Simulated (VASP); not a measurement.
# TeAu16S7 (a cell with a defect) in VASP: single point with PBE

Aim: the single point of TeAu16S7 (a cell with a defect) with PBE.

Everything below comes from runs of VASP 6.6.1. Logs are shortened: lines on timing, memory, paths and dates and some standing lists are left out, and cuts for length are marked.

## 1. The structure

The cell holds a defect, 24 atoms: a = 8.696 Å, b = 8.696 Å, c = 8.696 Å, α = 109.47°, β = 109.47°, γ = 109.47°.

## 2. Single point, PBE

INCAR reads:

```
PREC = Accurate
ENCUT = 520
EDIFF = 1E-6
ISMEAR = -1
SIGMA = 0.01
LREAL = Auto
LASPH = True
NELM = 100
ALGO = Fast
ISIF = 2
LWAVE = False
LCHARG = False
GGA = PE
NBANDS = 130
```

KPOINTS reads:

```
regular mesh
0
Gamma
  3 3 3
```

POSCAR reads:

```
TeAu16S7
1.0
   -5.0205700000      5.0205700000      5.0205700000
    5.0205700000     -5.0205700000      5.0205700000
    5.0205700000      5.0205700000     -5.0205700000
Te S Au
1 7 16
Direct
    0.0000000000      0.0000000000      0.0000000000
    0.5000000000      0.5000000000      0.0000000000
    0.5000000000      0.0000000000      0.5000000000
    0.0000000000      0.5000000000      0.5000000000
    0.5242447639      0.5242447639      0.5242447639
    0.0000000000      0.0000000000      0.4757552361
    0.0000000000      0.4757552361      0.0000000000
    0.4757552361      0.0000000000      0.0000000000
    0.2756155772      0.2756155772      0.2756155772
    0.7488938295      0.7488938295      0.2406658884
    0.7488938295      0.2406658884      0.7488938295
    0.2406658884      0.7488938295      0.7488938295
    0.7593341116      0.5082279411      0.5082279411
    0.2511061705      0.0000000000      0.4917720589
    0.2511061705      0.4917720589      0.0000000000
    0.7243844228      0.0000000000      0.0000000000
    0.5082279411      0.5082279411      0.7593341116
    0.0000000000      0.0000000000      0.7243844228
    0.0000000000      0.4917720589      0.2511061705
    0.4917720589      0.0000000000      0.2511061705
    0.5082279411      0.7593341116      0.5082279411
    0.0000000000      0.2511061705      0.4917720589
    0.0000000000      0.7243844228      0.0000000000
    0.4917720589      0.2511061705      0.0000000000
```

Potentials or basis: VASP PAW PBE potentials, release 64 (Te, S, Au).

Command:

```console
$ cat potpaw_PBE.64/Te/POTCAR potpaw_PBE.64/S/POTCAR potpaw_PBE.64/Au/POTCAR > POTCAR
$ mpirun -np 1 vasp_std > vasp.out
```

OUTCAR:

```text
PREC = Accurate
   ENCUT = 520
   EDIFF = 1E-6
   ISMEAR = -1
   LREAL = Auto
   LASPH = True
   NELM = 100
   ISIF = 2
   GGA = PE

 ion  position               nearest neighbor table
   1  0.000  0.000  0.000-   9 2.40  16 2.40  18 2.40  23 2.40
   2  0.500  0.500  0.000-  15 2.14  24 2.14  10 2.14  17 2.14
   3  0.500  0.000  0.500-  14 2.14  20 2.14  11 2.14  21 2.14
   4  0.000  0.500  0.500-  19 2.14  22 2.14  12 2.14  13 2.14
   5  0.524  0.524  0.524-  13 2.14  17 2.14  21 2.14   9 2.16
   6  0.000  0.000  0.476-  10 2.14  14 2.14  22 2.14  18 2.16
   7  0.000  0.476  0.000-  11 2.14  15 2.14  19 2.14  23 2.16
   8  0.476  0.000  0.000-  12 2.14  20 2.14  24 2.14  16 2.16
   9  0.276  0.276  0.276-   5 2.16   1 2.40  13 3.44  17 3.44  21 3.44  20 3.50  19 3.50  14 3.50
                            15 3.50  22 3.50  24 3.50
  10  0.749  0.749  0.241-   6 2.14   2 2.14  17 3.42  18 3.44  16 3.50  23 3.50  15 3.54  24 3.54
                            14 3.57  22 3.57
  11  0.749  0.241  0.749-   7 2.14   3 2.14  21 3.42  23 3.44  16 3.50  18 3.50  20 3.54  14 3.54
                            15 3.57  19 3.57
  12  0.241  0.749  0.749-   8 2.14   4 2.14  13 3.42  16 3.44  18 3.50  23 3.50  19 3.54  22 3.54
                            24 3.57  20 3.57
  13  0.759  0.508  0.508-   5 2.14   4 2.14  12 3.42   9 3.44  18 3.50  23 3.50  19 3.54  22 3.54
[... 9 lines left out ...]
  18  0.000  0.000  0.724-   6 2.16   1 2.40  10 3.44  14 3.44  22 3.44  15 3.50  24 3.50  13 3.50
                            21 3.50  11 3.50  12 3.50
  19  0.000  0.492  0.251-   7 2.14   4 2.14  22 3.42  23 3.44   9 3.50  16 3.50  12 3.54  13 3.54
                            15 3.57  11 3.57
  20  0.492  0.000  0.251-   8 2.14   3 2.14  14 3.42  16 3.44   9 3.50  23 3.50  11 3.54  21 3.54
                            24 3.57  12 3.57
  21  0.508  0.759  0.508-   5 2.14   3 2.14  11 3.42   9 3.44  16 3.50  18 3.50  20 3.54  14 3.54
                            13 3.57  17 3.57
  22  0.000  0.251  0.492-   6 2.14   4 2.14  19 3.42  18 3.44  16 3.50   9 3.50  12 3.54  13 3.54
                            14 3.57  10 3.57
  23  0.000  0.724  0.000-   7 2.16   1 2.40  11 3.44  15 3.44  19 3.44  14 3.50  13 3.50  20 3.50
                            17 3.50  10 3.50  12 3.50
  24  0.492  0.251  0.000-   8 2.14   2 2.14  15 3.42  16 3.44  18 3.50   9 3.50  10 3.54  17 3.54
                            20 3.57  12 3.57

  LATTYP: Found a body centered cubic cell.
 ALAT       =    10.0411400000

  Lattice vectors:

 A1 = (  -5.0205700000,   5.0205700000,   5.0205700000)
 A2 = (   5.0205700000,  -5.0205700000,   5.0205700000)
 A3 = (   5.0205700000,   5.0205700000,  -5.0205700000)

Analysis of symmetry for initial positions (statically):
=====================================================================
 Subroutine PRICEL returns:
[... 158 lines left out ...]
   NUPDOWN=      -1.0000    fix difference up-down
   EMIN   =  10.00;   EMAX   =-10.00  energy-range for DOS
   EFERMI =   0.00;   METHOD = LEGACY
   ISMEAR =    -1;   SIGMA  =   0.01  broadening in eV -4-tet -1-fermi 0-gaus
   EFERMI_NEDOS =   21; number of points for ismear=-14 and -15
   IALGO  =     68    algorithm
   IMIX   =      4    mixing-type and parameters
     AMIX     =   0.40;   BMIX     =  1.00
     AMIX_MAG =   1.60;   BMIX_MAG =  1.00
  volume/ion in A,a.u.               =      21.09       142.33
  Fermi-wavevector in a.u.,A,eV,Ry     =   1.247530  2.357491 21.175185  1.556332
  Thomas-Fermi vector in A             =   2.381658
   LORBIT       =      0    0 simple, 1 ext, 2 COOP (PROOUT), +10 PAW based schemes
   GGA     = PE    functional components
   LHFCALC =     F    Hartree Fock is set to
   AEXX    =    0.0000 exact exchange contribution
   IVDW    =     0    specifies the selected vdW correction
   LEPSILON=     F    determine dielectric tensor
   LRPA    =     F    only Hartree local field effects (RPA)
 non-spin polarized calculation
 RMM-DIIS sequential band-by-band and
  energy-cutoff  :      520.00
  volume of cell :      506.20
 maximum number of plane-waves:     13652
 NGX is ok and might be reduce to    70
   NGX = 33   NGY = 33   NGZ = 33

 number of electron     223.9999987 magnetization

 Free energy of the ion-electron system (eV)
  ---------------------------------------------------
  ext. energy  EPLUGINS =         0.00000000
  ---------------------------------------------------
  free energy    TOTEN  =       -77.62957308 eV

  energy without entropy =      -77.62957308  energy(sigma->0) =      -77.62957308

 E-fermi :   5.7426     XC(G=0): -10.5412

 val. band max:        5.5183752330   @ k =   0.0000   0.0000   0.0000
 cond. band min:       6.9004679534   @ k =   0.0000   0.0000   0.0000
 fundamental gap:      1.3820927204
 Fermi energy:         5.7426308574

 k-point     1 :       0.0000    0.0000    0.0000
  band No.  band energies     occupation
      1      -9.9893      2.00000
      2      -9.2010      2.00000
      3      -9.2010      2.00000
      4      -9.1362      2.00000
      5      -9.1362      2.00000
      6      -9.1362      2.00000
[... 497 lines left out ...]
    123      10.3282      0.00000
    124      10.3729      0.00000
 [bands above 124 left out]

------------------------ aborting loop because EDIFF is reached ----------------------------------------

  FORCE on cell =-STRESS in cart. coord.  units (eV):
  Direction    XX          YY          ZZ          XY          YZ          ZX
  --------------------------------------------------------------------------------------
  -------------------------------------------------------------------------------------
  Total       78.9193988     78.9193988     78.9193988     -0.0000000      0.0000000     -0.0000000
  in kB      249.7901328    249.7901328    249.7901328     -0.0000000      0.0000000     -0.0000000
  external PRESSURE =     249.7901328 kB  Pullay stress =       0.0000000 kB

 VOLUME and BASIS-vectors are now :
 -----------------------------------------------------------------------------
  energy-cutoff  :      520.00
  volume of cell :      506.20
      direct lattice vectors                 reciprocal lattice vectors
    -5.020570000  5.020570000  5.020570000     0.000000000  0.099590286  0.099590286
     5.020570000 -5.020570000  5.020570000     0.099590286  0.000000000  0.099590286
     5.020570000  5.020570000 -5.020570000     0.099590286  0.099590286  0.000000000

 POSITION                                       TOTAL-FORCE (eV/Angst)
 -----------------------------------------------------------------------------------
      0.00000      0.00000      0.00000        -0.000000      0.000000     -0.000000
      0.00000      0.00000      5.02057        -0.000000      0.000000     -0.000000
      0.00000      5.02057      0.00000        -0.000000      0.000000     -0.000000
      5.02057      0.00000      0.00000        -0.000000      0.000000     -0.000000
      2.63201      2.63201      2.63201         0.016340      0.016340      0.016340
      2.38856      2.38856     -2.38856        -0.016340     -0.016340      0.016340
[... 16 lines left out ...]
      3.63682     -3.63682      3.63682         0.019418     -0.019418      0.019418
     -1.20828      1.20828      3.72967        -0.001980      0.001980      0.001705
 -----------------------------------------------------------------------------------
    total drift:                                0.000003      0.000003      0.000004

  FREE ENERGIE OF THE ION-ELECTRON SYSTEM (eV)
  ---------------------------------------------------
  free  energy   TOTEN  =       -77.6295730810 eV

  energy  without entropy=      -77.6295730810  energy(sigma->0) =      -77.62957308
```

OSZICAR:

```text
N       E                     dE             d eps       ncg     rms          rms(c)
DAV:   1     0.155804393289E+04    0.15580E+04   -0.10952E+05  1040   0.160E+03
DAV:   2     0.123525231239E+02   -0.15457E+04   -0.14772E+04  1144   0.334E+02
DAV:   3    -0.818282719513E+02   -0.94181E+02   -0.92481E+02  1160   0.760E+01
DAV:   4    -0.843736011664E+02   -0.25453E+01   -0.25323E+01  1200   0.130E+01
DAV:   5    -0.844507618989E+02   -0.77161E-01   -0.77046E-01  1208   0.215E+00    0.554E+01
RMM:   6    -0.777566739315E+02    0.66941E+01   -0.25492E+01  1042   0.134E+01    0.335E+01
RMM:   7    -0.777836851442E+02   -0.27011E-01   -0.62792E+00  1075   0.509E+00    0.116E+01
RMM:   8    -0.776291123783E+02    0.15457E+00   -0.12704E+00  1084   0.321E+00    0.228E+00
RMM:   9    -0.776271638913E+02    0.19485E-02   -0.13731E-01  1144   0.112E+00    0.103E+00
RMM:  10    -0.776294233517E+02   -0.22595E-02   -0.36413E-02  1270   0.378E-01    0.453E-01
RMM:  11    -0.776295002098E+02   -0.76858E-04   -0.54491E-03  1174   0.196E-01    0.877E-02
RMM:  12    -0.776295324449E+02   -0.32235E-04   -0.12534E-03  1204   0.880E-02    0.695E-02
RMM:  13    -0.776295696301E+02   -0.37185E-04   -0.38946E-04  1347   0.367E-02    0.621E-02
RMM:  14    -0.776295697443E+02   -0.11414E-06   -0.29054E-05  1220   0.114E-02    0.468E-02
RMM:  15    -0.776295730403E+02   -0.32960E-05   -0.27031E-05  1159   0.108E-02    0.124E-02
RMM:  16    -0.776295730810E+02   -0.40753E-07   -0.44588E-06   910   0.573E-03
   1 F= -.77629573E+02 E0= -.77629573E+02  d E =-.948823E-11
```

It took 5.9 min on 1 thread of Intel Xeon 6975P-C (Granite Rapids), shared host; peak memory 0.82 GiB.

Results:

| Property | Result |
| --- | --- |
| Free energy | -77.6296 eV |
| Pressure | 25.0 GPa |
| Largest force | 0.034 eV/Å |
| Band gap on the k mesh | 1.38 eV, direct |

Forces on the atoms (eV/Å):
```
Te   0.000  0.000  0.000
S    0.000  0.000  0.000
S    0.000  0.000  0.000
S    0.000  0.000  0.000
S    0.016  0.016  0.016
S   -0.016 -0.016  0.016
S   -0.016  0.016 -0.016
S    0.016 -0.016 -0.016
Au  -0.019 -0.019 -0.019
Au   0.002  0.002 -0.002
Au   0.002 -0.002  0.002
Au  -0.002  0.002  0.002
Au  -0.002 -0.002 -0.002
Au   0.002  0.002 -0.002
Au   0.002 -0.002  0.002
Au  -0.019  0.019  0.019
Au  -0.002 -0.002 -0.002
Au   0.019  0.019 -0.019
Au   0.002 -0.002  0.002
Au  -0.002  0.002  0.002
Au  -0.002 -0.002 -0.002
Au   0.002  0.002 -0.002
Au   0.019 -0.019  0.019
Au  -0.002  0.002  0.002
```

Caveat: so large a pressure means that the cell lies far from this level's equilibrium, or that cutoff or potentials fall short; spin-orbit coupling is left out, which moves the levels of the heavy elements. Expect the measured gap to be larger: semilocal functionals such as PBE lack the derivative discontinuity.
